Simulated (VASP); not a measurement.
The system is Ta3Os.

```
CELL_PARAMETERS angstrom
0.00000 3.22282 3.22282
3.22282 0.00000 3.22282
3.22282 3.22282 0.00000
ATOMIC_POSITIONS crystal
Ta 0.25000 0.25000 0.25000
Ta 0.75000 0.75000 0.75000
Ta 0.50000 0.50000 0.50000
Os 0.00000 0.00000 0.00000
```

| Item | Value |
| --- | --- |
| Program | VASP 6.6.1 |
| Task | relaxation of cell and atoms |
| Functional | LDA |
| Potentials or basis | VASP PAW LDA potentials, release 64 (Ta_pv, Os) |
| Cutoff | 600 eV |
| k mesh | 6 × 6 × 6 |
| Occupations | methfessel-paxton, width 0.1 eV |
| Spin | no spin polarisation |

At the start: pressure -9.7 GPa; volume 16.74 Å³/atom.

Question: Where does the relaxation end?

Answer: Over 4 steps the energy falls by 19.5 meV/atom and the volume is 16.12 Å³/atom (-3.7 %); space group Fm-3m (No. 225, to 0.1 Å) before and after.

Step by step:
| step | energy change (eV) | largest force (eV/Å) | pressure (GPa) | volume (Å³) |
| --- | --- | --- | --- | --- |
| 1 | 0.0000 | 0.0000 | -9.67 | 66.95 |
| 2 | 0.6776 | 0.0000 | 39.26 | 57.63 |
| 3 | -0.0778 | 0.0000 | -0.46 | 64.55 |
| 4 | -0.0780 | 0.0000 | -0.07 | 64.46 |

Final structure:
```
Ta Os
1.0
     0.00000    3.18242    3.18242
     3.18242    0.00000    3.18242
     3.18242    3.18242    0.00000
Ta Os
3 1
Direct
  0.25000 0.25000 0.25000
  0.75000 0.75000 0.75000
  0.50000 0.50000 0.50000
  0.00000 0.00000 0.00000
```

Timing: the LDA cell relaxation behind this (4 atoms in its input) needed 38 s of wall time on one MPI rank of Intel Xeon 6975P-C (Granite Rapids). Launch command: `mpirun -np 1 vasp_std > vasp.out`. The host was shared with other jobs.
